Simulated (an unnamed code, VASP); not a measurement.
# Cross-check of ZrF4 between VASP and the unnamed code, part 2 of 2

Wanted: the spread between two codes on one cell, functional and k mesh. Of the first pair: The structure shown is the start of the unnamed-code relaxation below; VASP solves that cell, so the two are compared at the walk's first step.

VASP 6.6.1 and the unnamed code.

So far: The structure; the unnamed code: relaxation, PBEsol with D3(BJ).

## 3. VASP: single point, PBEsol with D3(BJ), start cell, pair 1

Level of this step: PBEsol with D3(BJ); plane waves and PAW (F, Zr_sv) (VASP).

The same cell, functional, mesh and smearing now go to VASP, with its own data sets.

Lines of VASP's logs that name or quote its potential files are left out.

The input, INCAR:

```
SYSTEM = ZrF4
PREC = Accurate
ENCUT = 520
EDIFF = 1E-06
NELM = 120
ISMEAR = -1
SIGMA = 0.02
LREAL = .FALSE.
ALGO = Normal
GGA = PS
IVDW = 12
NBANDS = 50
LASPH = .TRUE.
LORBIT = 11
LWAVE = .FALSE.
LCHARG = .FALSE.
ISIF = 2
GGA_COMPAT = .FALSE.
EFERMI = MIDGAP
KPAR = 2
```

The input, POSCAR:

```
ZrF4
1.0
    4.2310180000      0.0000000000      0.0000000000
    0.0000000000      4.2310180000      0.0000000000
    0.0000000000      0.0000000000     38.4770190000
F Zr
8 2
Direct
    0.0000000000      0.0000000000      0.8050784548
    0.0000000000      0.5000000000      0.7545102961
    0.5000000000      0.0000000000      0.7545102961
    0.0000000000      0.0000000000      0.7039421635
    0.0000000000      0.0000000000      0.2960578365
    0.0000000000      0.5000000000      0.2454896779
    0.5000000000      0.0000000000      0.2454896779
    0.0000000000      0.0000000000      0.1949215452
    0.0000000000      0.0000000000      0.7545102961
    0.0000000000      0.0000000000      0.2454896779
```

The input, KPOINTS:

```
Automatic mesh
0
Gamma
6 6 1
0 0 0
```

The projector-augmented-wave data sets are F and Zr_sv (PBE family, release 64).

The run is started by

```console
$ mpirun -np 2 vasp_std
```

Numbers of over 12 decimals in the logs are rounded to 6 here.

Output:

```text
[banner, memory and clock lines left out]
running    2 mpi-ranks, on    1 nodes
 distrk:  each k-point on    1 cores,    2 groups
 distr:  one band on    1 cores,    1 groups

 POSCAR found type information on POSCAR F Zr
 POSCAR found :  2 types and      10 ions
|                                                                             |
|               ----> ADVICE to this user running VASP <----                  |
|                                                                             |
|     You enforced a specific xc type in the INCAR file but a different       |
|     [... a line on the potential file left out ...]
|     I HOPE YOU KNOW WHAT YOU ARE DOING!                                     |
|                                                                             |

 LDA part: xc-table for (Slater+PW92), standard interpolation
 POSCAR, INCAR and KPOINTS ok, starting setup
 FFT: planning ... GRIDC
 FFT: planning ... GRID_SOFT
 FFT: planning ... GRID
 WAVECAR not read
 entering main loop
       N       E                     dE             d eps       ncg     rms          rms(c)
DAV:   1     0.881190221227E+03    0.88119E+03   -0.35288E+04  1216   0.126E+03
DAV:   2     0.590875351688E+02   -0.82210E+03   -0.79589E+03  1464   0.329E+02
DAV:   3    -0.747718781020E+02   -0.13386E+03   -0.13327E+03  1348   0.140E+02
DAV:   4    -0.796496912193E+02   -0.48778E+01   -0.48570E+01  1480   0.262E+01
DAV:   5    -0.798568924161E+02   -0.20720E+00   -0.20709E+00  1424   0.394E+00    0.369E+01
DAV:   6    -0.695508568989E+02    0.10306E+02   -0.39161E+01  1172   0.380E+01    0.165E+01
DAV:   7    -0.694026433554E+02    0.14821E+00   -0.42613E+00  1366   0.982E+00    0.741E+00
DAV:   8    -0.693598131301E+02    0.42830E-01   -0.55455E-01  1234   0.410E+00    0.113E+00
DAV:   9    -0.693562092723E+02    0.36039E-02   -0.16638E-01  1204   0.192E+00    0.840E-01
DAV:  10    -0.693581865752E+02   -0.19773E-02   -0.38724E-02  1176   0.117E+00    0.380E-01
DAV:  11    -0.693584701145E+02   -0.28354E-03   -0.25475E-03  1266   0.315E-01    0.795E-02
DAV:  12    -0.693594720010E+02   -0.10019E-02   -0.12470E-03  1340   0.178E-01    0.969E-02
DAV:  13    -0.693603281254E+02   -0.85612E-03   -0.85543E-04  1108   0.148E-01    0.274E-02
DAV:  14    -0.693610046665E+02   -0.67654E-03   -0.26398E-04  1168   0.621E-02    0.303E-02
DAV:  15    -0.693614708592E+02   -0.46619E-03   -0.20656E-04  1150   0.565E-02    0.760E-03
DAV:  16    -0.693615760755E+02   -0.10522E-03   -0.31368E-05  1154   0.217E-02    0.980E-03
DAV:  17    -0.693615837391E+02   -0.76636E-05   -0.52657E-06  1014   0.132E-02    0.488E-03
DAV:  18    -0.693615843685E+02   -0.62941E-06   -0.27785E-06   866   0.835E-03
   1 F= -.69751705E+02 E0= -.69751705E+02  d E =0.000000E+00
```

OUTCAR, selected parts (step 3):

```text
ion  position               nearest neighbor table
   1  0.000  0.000  0.805-   9 1.95
   2  0.000  0.500  0.755-   9 2.12   9 2.12
   3  0.500  0.000  0.755-   9 2.12   9 2.12
   4  0.000  0.000  0.704-   9 1.95
   5  0.000  0.000  0.296-  10 1.95
   6  0.000  0.500  0.245-  10 2.12  10 2.12
   7  0.500  0.000  0.245-  10 2.12  10 2.12
   8  0.000  0.000  0.195-  10 1.95
   9  0.000  0.000  0.755-   4 1.95   1 1.95   3 2.12   2 2.12   2 2.12   3 2.12
  10  0.000  0.000  0.245-   8 1.95   5 1.95   7 2.12   6 2.12   6 2.12   7 2.12

  LATTYP: Found a simple tetragonal cell.
 ALAT       =     4.2310180000
 C/A-ratio  =     9.0940333981

 Subroutine GETGRP returns: Found 16 space group operations
 (whereof 16 operations were pure point group operations)

The static configuration has the point symmetry D_4h.

 Found     10 irreducible k-points:

   k-points           NKPTS =     10   k-points in BZ     NKDIM =     10   number of bands    NBANDS=     50

   dimension x,y,z NGX =    32 NGY =   32 NGZ =  288
   dimension x,y,z NGXF=    64 NGYF=   64 NGZF=  576

   ENCUT  =  520.0 eV  38.22 Ry    6.18 a.u.   7.87  7.87 71.54*2*pi/ulx,y,z

   NELECT =      80.0000    total number of electrons

 k-points in reciprocal lattice and weights: Automatic mesh
   0.00000000  0.00000000  0.00000000       0.028
   0.16666667  0.00000000  0.00000000       0.111
   0.33333333  0.00000000  0.00000000       0.111
   0.50000000  0.00000000  0.00000000       0.056
   0.16666667  0.16666667  0.00000000       0.111
   0.33333333  0.16666667  0.00000000       0.222
   0.50000000  0.16666667  0.00000000       0.111
   0.33333333  0.33333333  0.00000000       0.111
   0.50000000  0.33333333  0.00000000       0.111
   0.50000000  0.50000000  0.00000000       0.028

 average (electrostatic) potential at core
       1 -83.8373       2 -85.9495       3 -85.9495       4 -83.8375       5 -83.8374
       6 -85.9495       7 -85.9495       8 -83.8374       9 -90.1857      10 -90.1857

 E-fermi :  -6.2139

 k-point     1 :       0.0000    0.0000    0.0000
  band No.  band energies     occupation
    ...
     36      -8.6397      2.00000
     37      -8.6397      2.00000
     38      -8.6397      2.00000
     39      -8.4270      2.00000
     40      -8.4270      2.00000
     41      -4.0074      0.00000
     42      -4.0074      0.00000
     43      -2.4522      0.00000
     44      -2.4522      0.00000
     45      -2.4522      0.00000
    ...

 k-point     2 :       0.1667    0.0000    0.0000
  band No.  band energies     occupation
    ...
     36      -8.6790      2.00000
     37      -8.6391      2.00000
     38      -8.6391      2.00000
     39      -8.4250      2.00000
     40      -8.4250      2.00000
     41      -3.7530      0.00000
     42      -3.7530      0.00000
     43      -2.4430      0.00000
     44      -2.4430      0.00000
     45      -2.2767      0.00000
    ...

 k-point     3 :       0.3333    0.0000    0.0000
  band No.  band energies     occupation
    ...
     36      -8.7476      2.00000
     37      -8.6371      2.00000
     38      -8.6371      2.00000
     39      -8.4231      2.00000
     40      -8.4231      2.00000
     41      -3.2413      0.00000
     42      -3.2413      0.00000
     43      -2.4243      0.00000
     44      -2.4243      0.00000
     45      -1.9014      0.00000
    ...

 Edisp (eV)   -0.39012

  Total      -4.55153    -4.55153    -6.99592     0.00000    -0.00000     0.00000
  in kB     -10.58709   -10.58709   -16.27288     0.00000    -0.00000     0.00000
  external pressure =      -12.48 kB  Pullay stress =        0.00 kB

  energy-cutoff  :      520.00
  volume of cell :      688.80
      direct lattice vectors                 reciprocal lattice vectors
     4.231018000  0.000000000  0.000000000     0.236349739  0.000000000  0.000000000
     0.000000000  4.231018000  0.000000000     0.000000000  0.236349739  0.000000000
     0.000000000  0.000000000 38.477019000     0.000000000  0.000000000  0.025989539

 POSITION                                       TOTAL-FORCE (eV/Angst)
 -----------------------------------------------------------------------------------
      0.00000      0.00000     30.97702         0.000000      0.000000     -0.848624
      0.00000      2.11551     29.03131        -0.000000     -0.000000     -0.000623
      2.11551      0.00000     29.03131         0.000000     -0.000000     -0.000623
      0.00000      0.00000     27.08560         0.000000     -0.000000      0.848030
      0.00000      0.00000     11.39142        -0.000000     -0.000000     -0.848030
      0.00000      2.11551      9.44571         0.000000     -0.000000      0.000623
      2.11551      0.00000      9.44571         0.000000     -0.000000      0.000623
      0.00000      0.00000      7.50000        -0.000000      0.000000      0.848624
      0.00000      0.00000     29.03131        -0.000000     -0.000000      0.000024
      0.00000      0.00000      9.44571         0.000000     -0.000000     -0.000024
 -----------------------------------------------------------------------------------
    total drift:                                0.000000      0.000000      0.007069

  FREE ENERGIE OF THE ION-ELECTRON SYSTEM (eV)
  ---------------------------------------------------
  free  energy   TOTEN  =       -69.7517047803 eV

  energy  without entropy=      -69.7517047803  energy(sigma->0) =      -69.75170478

 total charge
# of ion       s       p       d       tot
------------------------------------------
    1        1.744   4.315   0.000   6.059
    2        1.733   4.372   0.000   6.105
    3        1.733   4.372   0.000   6.105
    4        1.744   4.315   0.000   6.059
    5        1.744   4.315   0.000   6.059
    6        1.733   4.372   0.000   6.105
    7        1.733   4.372   0.000   6.105
    8        1.744   4.315   0.000   6.059
    9        2.160   6.062   1.297   9.519
   10        2.160   6.062   1.297   9.519
--------------------------------------------------
tot         18.229  46.874   2.594  67.697

[... 3 further parts left out ...]
```

The gap is read on the k-mesh alone, so it is an upper bound where the band edges lie off the mesh. The PAW data sets were made with PBE, which is usual practice but a small mismatch for other functionals.

## 4. Differences

Known differences besides the potentials themselves: the cutoff is 420 eV in the unnamed code and 520 eV in VASP; the unnamed code makes its cores anew for this functional, VASP keeps those of its PBE data sets. Total energies have different zeros and are not compared.

Forces (eV/Å; atoms numbered as in POSCAR):

| atom | unnamed code x, y, z | VASP x, y, z |
| --- | --- | --- |
| F1 | 0.000, 0.000, -0.992 | 0.000, 0.000, -0.849 |
| F2 | 0.000, 0.000, 0.000 | 0.000, 0.000, -0.001 |
| F3 | 0.000, 0.000, 0.000 | 0.000, 0.000, -0.001 |
| F4 | 0.000, 0.000, 0.992 | 0.000, 0.000, 0.848 |
| F5 | 0.000, 0.000, -0.992 | 0.000, 0.000, -0.848 |
| F6 | 0.000, 0.000, 0.000 | 0.000, 0.000, 0.001 |
| F7 | 0.000, 0.000, 0.000 | 0.000, 0.000, 0.001 |
| F8 | 0.000, 0.000, 0.992 | 0.000, 0.000, 0.849 |
| Zr9 | 0.000, 0.000, 0.000 | 0.000, 0.000, 0.000 |
| Zr10 | 0.000, 0.000, 0.000 | 0.000, 0.000, 0.000 |

The forces differ by 53 meV/Å r.m.s., which is 17.0 % of the r.m.s. force of 0.310 eV/Å (both taken over all components). Where the cell holds vacuum, a pressure given here is an average over it and none of the material.

## 5. The unnamed code: relaxation, PBEsol with D3(BJ)

This run makes the geometry at which the two programs are then compared.

The structure compared here is the end of the unnamed-code relaxation.

This is the run of step 2 again, met here at its other cell.

## 6. VASP: single point, PBEsol with D3(BJ), cell relaxed in part, pair 2

The same cell, functional, mesh and smearing now go to VASP, with its own data sets.

INCAR, as its differences from that of step 3:

```diff
@@ -2,3 +2,3 @@
 PREC = Accurate
-ENCUT = 520
+ENCUT = 600
 EDIFF = 1E-06
```

The input, POSCAR:

```
ZrF4
1.0
    4.1595435280      0.0000000000      0.0000000000
    0.0000000000      4.1595435280      0.0000000000
    0.0000000000      0.0000000000     38.4770188980
F Zr
8 2
Direct
    0.0000000000      0.0000000000      0.8041627708
    0.0000000000      0.5000000000      0.7545086473
    0.5000000000      0.0000000000      0.7545086473
    0.0000000000      0.0000000000      0.7048544798
    0.0000000000      0.0000000000      0.2951455202
    0.0000000000      0.5000000000      0.2454913527
    0.5000000000      0.0000000000      0.2454913527
    0.0000000000      0.0000000000      0.1958372292
    0.0000000000      0.0000000000      0.7545086506
    0.0000000000      0.0000000000      0.2454913494
```

KPOINTS is that of step 3.

The run is started by

```console
$ mpirun -np 2 vasp_std
```

Output:

```text
[banner, memory and clock lines left out]
running    2 mpi-ranks, on    1 nodes
[...]
[... a notice as in an earlier step ...]

 LDA part: xc-table for (Slater+PW92), standard interpolation
 POSCAR, INCAR and KPOINTS ok, starting setup
[...]
entering main loop
       N       E                     dE             d eps       ncg     rms          rms(c)
DAV:   1     0.938481227953E+03    0.93848E+03   -0.37526E+04  1208   0.141E+03
DAV:   2     0.660216054272E+02   -0.87246E+03   -0.84062E+03  1490   0.345E+02
DAV:   3    -0.740220898218E+02   -0.14004E+03   -0.13946E+03  1324   0.146E+02
DAV:   4    -0.791317996126E+02   -0.51097E+01   -0.50884E+01  1512   0.272E+01
[...]
DAV:  16    -0.694791530715E+02   -0.99298E-04   -0.24663E-05  1314   0.152E-02    0.528E-03
DAV:  17    -0.694791646011E+02   -0.11530E-04   -0.16494E-06   888   0.523E-03    0.386E-03
DAV:  18    -0.694791639184E+02    0.68266E-06   -0.20648E-06   874   0.759E-03
   1 F= -.69885051E+02 E0= -.69885051E+02  d E =0.000000E+00
```

OUTCAR, selected parts (step 6):

```text
 Edisp (eV)   -0.40589

  Total      -0.09247    -0.09247     0.84557     0.00000     0.00000     0.00000
  in kB      -0.22255    -0.22255     2.03501     0.00000     0.00000     0.00000
  external pressure =        0.53 kB  Pullay stress =        0.00 kB

 POSITION                                       TOTAL-FORCE (eV/Angst)
 -----------------------------------------------------------------------------------
      0.00000      0.00000     30.94179         0.000000     -0.000000      0.169230
      0.00000      2.07977     29.03124         0.000000      0.000000     -0.000036
      2.07977      0.00000     29.03124         0.000000      0.000000     -0.000036
      0.00000      0.00000     27.12070         0.000000     -0.000000     -0.168450
      0.00000      0.00000     11.35632         0.000000     -0.000000      0.168450
      0.00000      2.07977      9.44578        -0.000000      0.000000      0.000036
      2.07977      0.00000      9.44578        -0.000000      0.000000      0.000036
      0.00000      0.00000      7.53523        -0.000000      0.000000     -0.169230
      0.00000      0.00000     29.03124        -0.000000      0.000000     -0.000043
      0.00000      0.00000      9.44578         0.000000      0.000000      0.000043
 -----------------------------------------------------------------------------------
    total drift:                                0.000000      0.000000      0.000000

  FREE ENERGIE OF THE ION-ELECTRON SYSTEM (eV)
  ---------------------------------------------------
  free  energy   TOTEN  =       -69.8850513660 eV

  energy  without entropy=      -69.8850513660  energy(sigma->0) =      -69.88505137

[... 1 part as in an earlier step ...]

[... 2 further parts left out ...]
[key lines of the parts left out:]
E-fermi :  -6.0242
```

## 7. Differences

What differs besides the data sets and the points named for the pairs above, as far as they apply: the cutoff is 420 eV in the unnamed code and 600 eV in VASP; the unnamed code's pressure holds a Pulay correction, VASP's none. Total energies have different zeros and are not compared.

The two programs side by side:

| quantity | unnamed code | VASP | difference |
| --- | --- | --- | --- |
| pressure (GPa) | 0.00 | 0.05 | -0.05 |
| gap on the k mesh (eV) | 4.591 | 4.554 | +0.037 |

Forces (eV/Å; atoms numbered as in POSCAR):

| atom | unnamed code x, y, z | VASP x, y, z |
| --- | --- | --- |
| F1 | 0.000, 0.000, 0.003 | 0.000, 0.000, 0.169 |
| F2 | 0.000, 0.000, 0.000 | 0.000, 0.000, 0.000 |
| F3 | 0.000, 0.000, 0.000 | 0.000, 0.000, 0.000 |
| F4 | 0.000, 0.000, -0.003 | 0.000, 0.000, -0.168 |
| F5 | 0.000, 0.000, 0.003 | 0.000, 0.000, 0.168 |
| F6 | 0.000, 0.000, 0.000 | 0.000, 0.000, 0.000 |
| F7 | 0.000, 0.000, 0.000 | 0.000, 0.000, 0.000 |
| F8 | 0.000, 0.000, -0.003 | 0.000, 0.000, -0.169 |
| Zr9 | 0.000, 0.000, 0.000 | 0.000, 0.000, 0.000 |
| Zr10 | 0.000, 0.000, 0.000 | 0.000, 0.000, 0.000 |

The forces differ by 61 meV/Å r.m.s., where the r.m.s. force is 0.001 eV/Å in the unnamed code and 0.062 eV/Å in VASP: the atoms lie near their places of rest in the unnamed code, so a percentage would say little (all taken over all components). A gap on the mesh is an upper bound, since the band edges may lie between its points. Where the cell holds vacuum, a pressure given here is an average over it and none of the material.

## 8. What came out

- r.m.s. force difference (single point, PBEsol with D3(BJ), start cell, pair 1): 17 % of the r.m.s. force
- r.m.s. force difference (single point, PBEsol with D3(BJ), cell relaxed in part, pair 2): 61 meV/Å

What this shows: The r.m.s. force difference is 17 % of the r.m.s. force (single point, PBEsol with D3(BJ), start cell, pair 1), beyond the 3 % picked in this series as the mark of a large difference. What causes the difference of the single point, PBEsol with D3(BJ), start cell, pair 1 pair stays open here. What causes the difference of the single point, PBEsol with D3(BJ), cell relaxed in part, pair 2 pair stays open here. How closely two codes agree says nothing of how well the functional describes the real material.

[Lines on the potential files, build, host, timing and source positions are cut from VASP's logs without a mark.]

[Logs are printed without paths, hosts, clocks, repeated set-up lines and the standing remarks that a program may print on its own settings, such as how far it seeks lower states.]

[Hosts, paths, dates, database ids (printed as entryN), source tags and the programs' standing remarks are cut or masked in the printed files.]

[VASP runs that did not converge can be left out without a line of their own.]
